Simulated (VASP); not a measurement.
# Sn2Pt: cell size against the level of theory

Aim: relax Sn2Pt at several levels and hold each cell against experiment. The levels: PBEsol, LDA, PBE, r2SCAN and PBEsol + D3(BJ). The start is a cell from a database of measured crystal structures.

Method: PBEsol; plane waves and PAW (Sn_d, Pt), in the first sound run; inputs show where later runs differ, in VASP 6.6.1.

Report form: the programs' logs are mostly left out.

## (1) Set-up

Before any relaxation, the start is as follows. It takes space group Fm-3m (No. 225, cubic). The conventional cell has a = 6.439 Å, b = 6.439 Å, c = 6.439 Å, α = 90.00°, β = 90.00°, γ = 90.00°. Nearest to Sn lie 4 Pt at 2.79 Å. Nearest to Pt lie 8 Sn at 2.79 Å. Farther neighbours are not listed.

## (2) Relaxation with PBEsol

The start need not lie at this functional's minimum. ISIF = 3 frees volume, shape and positions, and EDIFFG sets the threshold on forces and stress at which the search stops. PBEsol restores the gradient expansion of exchange and is tuned for the cells of solids.

INCAR reads:

```
SYSTEM = Sn2Pt
PREC = Accurate
ENCUT = 520
EDIFF = 1E-06
NELM = 100
ISMEAR = -1
SIGMA = 0.05
LREAL = .FALSE.
ALGO = Normal
GGA = PS
NBANDS = 25
LASPH = .TRUE.
LORBIT = 11
LWAVE = .FALSE.
LCHARG = .FALSE.
KPAR = 2
IBRION = 2
NSW = 60
ISIF = 3
EDIFFG = -0.01
```

POSCAR reads:

```
Sn2Pt
1.0
    0.0000000000      3.2195000000      3.2195000000
    3.2195000000      0.0000000000      3.2195000000
    3.2195000000      3.2195000000      0.0000000000
Sn Pt
2 1
Direct
    0.2500000000      0.2500000000      0.2500000000
    0.7500000000      0.7500000000      0.7500000000
    0.0000000000      0.0000000000      0.0000000000
```

KPOINTS reads:

```
Automatic mesh
0
Gamma
6 6 6
0 0 0
```

Potentials, in the order of the species: Sn_d and Pt (PBE family, release 64).

Command:

```bash
> mpirun -np 2 vasp_std
```

The job ended after 54 s (2 MPI ranks of AMD EPYC 7R43, shared host; peak memory 0.36 GiB).

The k-mesh is coarse for a metal. The PAW data sets were made with PBE, which is usual practice but a small mismatch for other functionals. The run keeps the 48 symmetry operations of its start, so it cannot find a distortion of lower symmetry.

Relaxation path:

| step | energy less that of the first step (eV) | largest force (eV/Å) | pressure (GPa) | volume (Å³) |
| --- | --- | --- | --- | --- |
| 1 | 0.0000 | 0.0000 | 0.81 | 66.74 |
| 2 | -0.0001 | 0.0000 | -0.76 | 67.83 |
| 3 | -0.0014 | 0.0000 | 0.02 | 67.29 |

```csv
"conventional cell, symmetrised",before,after,change
a (Å),6.439,6.457,+0.3 %
b (Å),6.439,6.457,+0.3 %
c (Å),6.439,6.457,+0.3 %
volume (Å³/atom),22.25,22.43,+0.8 %
```

Final coordinates:

```xyz
3
Lattice="0.0000 3.2284 3.2284 3.2284 0.0000 3.2284 3.2284 3.2284 0.0000" Properties=species:S:1:pos:R:3 pbc="T T T"
Sn    1.6142    1.6142    1.6142
Sn    4.8426    4.8426    4.8426
Pt    0.0000    0.0000    0.0000
```

Numbers from this step:

- electrons: 38
- bands: 25
- irreducible k-points: 16
- symmetry operations: 48
- free energy (TOTEN): -16.83 eV
- energy at zero smearing: -16.82 eV
- Fermi energy: 9.167 eV
- pressure: 0.01893 GPa
- metallic: yes
- SCF cycles over all ionic steps: 28

It ends with forces that vanish by symmetry and a pressure of 0.02 GPa. The volume lies +0.8 % from that of the database's start. The conventional cell has a = 6.457 Å.

## (3) Relaxation with LDA

This step: LDA; plane waves and PAW (Sn_d, Pt) (VASP 6.6.1).

LDA, the lowest rung, knows the local density alone.

INCAR, as its differences from that of step 2:

```diff
@@ -9,3 +9,3 @@
 ALGO = Normal
-GGA = PS
+GGA = CA
 NBANDS = 25
```

POSCAR is that of step 2.

KPOINTS is that of step 2.

Command:

```bash
> mpirun -np 2 vasp_std
```

Elapsed: 54 s, on 2 MPI ranks; peak memory 0.33 GiB.

The PAW data sets were made with PBE, though LDA sets exist; this is a small mismatch.

Step by step:

```csv
step,energy less that of the first step (eV),largest force (eV/Å),pressure (GPa),volume (Å³)
1,0.0000,0.0000,-1.10,66.74
2,0.0004,0.0000,1.21,65.28
3,-0.0024,0.0000,-0.01,66.04
```

| conventional cell, symmetrised | before | after | change |
| --- | --- | --- | --- |
| a (Å) | 6.439 | 6.416 | -0.4 % |
| b (Å) | 6.439 | 6.416 | -0.4 % |
| c (Å) | 6.439 | 6.416 | -0.4 % |
| volume (Å³/atom) | 22.25 | 22.01 | -1.1 % |

Final coordinates:

```xyz
3
Lattice="0.0000 3.2081 3.2081 3.2081 0.0000 3.2081 3.2081 3.2081 0.0000" Properties=species:S:1:pos:R:3 pbc="T T T"
Sn    1.6041    1.6041    1.6041
Sn    4.8122    4.8122    4.8122
Pt    0.0000    0.0000    0.0000
```

Numbers from this step:

| Quantity | Value |
| --- | --- |
| free energy (TOTEN) | -17.95 eV |
| energy at zero smearing | -17.94 eV |
| Fermi energy | 9.294 eV |
| pressure | -0.009370 GPa |
| SCF cycles over all ionic steps | 29 |

It ends at 22.01 Å³/atom, -1.1 % from the start, with -0.01 GPa left. The conventional cell has a = 6.416 Å.

## (4) Relaxation with PBE

This step: PBE; plane waves and PAW (Sn_d, Pt) (VASP 6.6.1).

PBE, the usual starting point, adds the gradient of the density.

INCAR, as its differences from that of step 3:

```diff
@@ -9,3 +9,3 @@
 ALGO = Normal
-GGA = CA
+GGA = PE
 NBANDS = 25
```

POSCAR is that of step 3.

KPOINTS is that of step 3.

Command:

```bash
> mpirun -np 2 vasp_std
```

Wall time 68 s (2 MPI ranks); peak memory 0.38 GiB; 2 min of CPU time.

Relaxation path:

```csv
step,energy less that of the first step (eV),largest force (eV/Å),pressure (GPa),volume (Å³)
1,0.0000,0.0000,5.54,66.74
2,-0.0117,0.0000,-4.16,74.44
3,-0.0642,0.0000,-0.03,70.64
```

```
conventional cell, symmetrised  before  after  change
                         a (Å)   6.439  6.562  +1.9 %
                         b (Å)   6.439  6.562  +1.9 %
                         c (Å)   6.439  6.562  +1.9 %
              volume (Å³/atom)   22.25  23.55  +5.8 %
```

Final coordinates:

```xyz
3
Lattice="0.0000 3.2810 3.2810 3.2810 0.0000 3.2810 3.2810 3.2810 0.0000" Properties=species:S:1:pos:R:3 pbc="T T T"
Sn    1.6405    1.6405    1.6405
Sn    4.9215    4.9215    4.9215
Pt    0.0000    0.0000    0.0000
```

It ends at 23.55 Å³/atom, +5.8 % from the start, with -0.03 GPa left. The conventional cell has a = 6.562 Å.

## (5) Relaxation with r2SCAN

This step: r2SCAN; plane waves and PAW (Sn_d, Pt) (VASP 6.6.1).

r2SCAN adds the kinetic-energy density, costs more than a GGA and is run with LASPH.

INCAR, as its differences from that of step 4:

```diff
@@ -9,5 +9,5 @@
 ALGO = Normal
-GGA = PE
+METAGGA = R2SCAN
+LASPH = .TRUE.
 NBANDS = 25
-LASPH = .TRUE.
 LORBIT = 11
```

POSCAR is that of step 4.

KPOINTS is that of step 4.

Command:

```bash
> mpirun -np 2 vasp_std
```

Elapsed: 6.2 min, on 2 MPI ranks; peak memory 0.36 GiB; 11 min of CPU time.

The steps of the relaxation:

| step | energy less that of the first step (eV) | largest force (eV/Å) | pressure (GPa) | volume (Å³) |
| --- | --- | --- | --- | --- |
| 1 | 0.0000 | 0.0000 | 1.71 | 66.74 |
| 2 | -0.0009 | 0.0000 | -1.47 | 69.06 |
| 3 | -0.0063 | 0.0000 | -0.02 | 67.93 |

```
conventional cell, symmetrised  before  after  change
                         a (Å)   6.439  6.477  +0.6 %
                         b (Å)   6.439  6.477  +0.6 %
                         c (Å)   6.439  6.477  +0.6 %
              volume (Å³/atom)   22.25  22.64  +1.8 %
```

The relaxed structure:

```cif
data_structure
_symmetry_space_group_name_H-M 'P 1'
_symmetry_Int_Tables_number 1
_cell_length_a 4.5800
_cell_length_b 4.5800
_cell_length_c 4.5800
_cell_angle_alpha 60.000
_cell_angle_beta 60.000
_cell_angle_gamma 60.000
_cell_volume 67.93
loop_
_atom_site_label
_atom_site_type_symbol
_atom_site_fract_x
_atom_site_fract_y
_atom_site_fract_z
_atom_site_occupancy
Sn1 Sn 0.25000 0.25000 0.25000 1
Sn2 Sn 0.75000 0.75000 0.75000 1
Pt3 Pt 0.00000 0.00000 0.00000 1
```

It ends at 22.64 Å³/atom, +1.8 % from the start, with -0.02 GPa left. The conventional cell has a = 6.477 Å.

## (6) Relaxation with PBEsol + D3(BJ)

This step: PBEsol with D3(BJ); plane waves and PAW (Sn_d, Pt) (VASP 6.6.1).

A dispersion term adds the long-range attraction that semilocal functionals lack. D3 with Becke-Johnson damping keeps a finite attraction at short range.

INCAR, as its differences from that of step 5:

```diff
@@ -9,5 +9,6 @@
 ALGO = Normal
-METAGGA = R2SCAN
+GGA = PS
+IVDW = 12
+NBANDS = 25
 LASPH = .TRUE.
-NBANDS = 25
 LORBIT = 11
```

POSCAR is that of step 5.

KPOINTS is that of step 5.

Command:

```bash
> mpirun -np 2 vasp_std
```

Run time: 93 s. Hardware: 2 MPI ranks; peak memory 0.38 GiB; 2.7 min of CPU time.

Dispersion corrections of this kind ignore metallic screening and tend to overbind metals.

It ends at 21.65 Å³/atom, -2.7 % from the start, with 0.01 GPa left. The conventional cell has a = 6.381 Å. Against plain PBEsol, the dispersion term moves a by -1.2 %.

## (7) The cells as a table

This step: relaxed cells at several levels; plane waves and PAW (VASP 6.6.1).

Derived from the runs above.

Lengths are those of the conventional cell; cost is the wall time of each run, as given at its step, times its ranks, without the set-up around it. Results by level, by row:

| level | volume (Å³/atom) | change from the start (%) | a (Å) | cost (core minutes) |
| --- | --- | --- | --- | --- |
| PBEsol | 22.43 | 0.8 | 6.457 | 1.8 |
| LDA | 22.01 | -1.1 | 6.416 | 1.8 |
| PBE | 23.55 | 5.8 | 6.562 | 2.27 |
| r2SCAN | 22.64 | 1.8 | 6.477 | 12.4 |
| PBEsol + D3(BJ) | 21.65 | -2.7 | 6.381 | 3.1 |

## (8) What came out

| Item | Value |
| --- | --- |
| volume, PBEsol | 22.43 Å³/atom |
| volume, LDA | 22.01 Å³/atom |
| volume, PBE | 23.55 Å³/atom |
| volume, r2SCAN | 22.64 Å³/atom |
| volume, PBEsol + D3(BJ) | 21.65 Å³/atom |

What this shows: For Sn2Pt the levels give volumes between 21.65 Å³/atom (PBEsol + D3(BJ)) and 23.55 Å³/atom (PBE), a spread of 8.8 %, while the cost of the finished runs spans a factor of 6.9. Against the volume of the start, a cell from experiment, PBEsol comes nearest (+0.8 %) and PBE lies farthest (+5.8 %); thermal expansion is in that cell alone. Within 2 % of it: PBEsol, LDA and r2SCAN. The costs hold the number of ionic steps as well as the price of the functional. Adding D3(BJ) to PBEsol changes the volume by -3.5 % (a by -1.2 %). Pairwise corrections of the D and TS kind ignore the screening in a metal, so they may overbind here. Within 0.02 Å all end in space group Fm-3m; the runs can't lower the symmetry of the start. The k-sampling is coarse for a metal, so the Fermi level, pressures and the shape of the cell carry errors. Spin-orbit coupling is left out. Each is a single relaxation on the plane waves of the start cell, so larger changes of volume carry a basis-set error that was not tested here. Zero-point and thermal expansion are not included.

[Lines on the potential files, build, host, timing and source positions are cut from VASP's logs without a mark.]

[Logs are printed without paths, hosts, clocks, repeated set-up lines and the standing remarks that a program may print on its own settings, such as how far it seeks lower states.]

[Hosts, paths, dates, database ids (printed as entryN), source tags and the programs' standing remarks are cut or masked in the printed files.]

[A measured line is paired with the nearest computed mode of its activity, which favours agreement.]

[In band tables of VASP the shares of atoms and orbitals are scaled to a sum of 1 inside the atoms' spheres.]
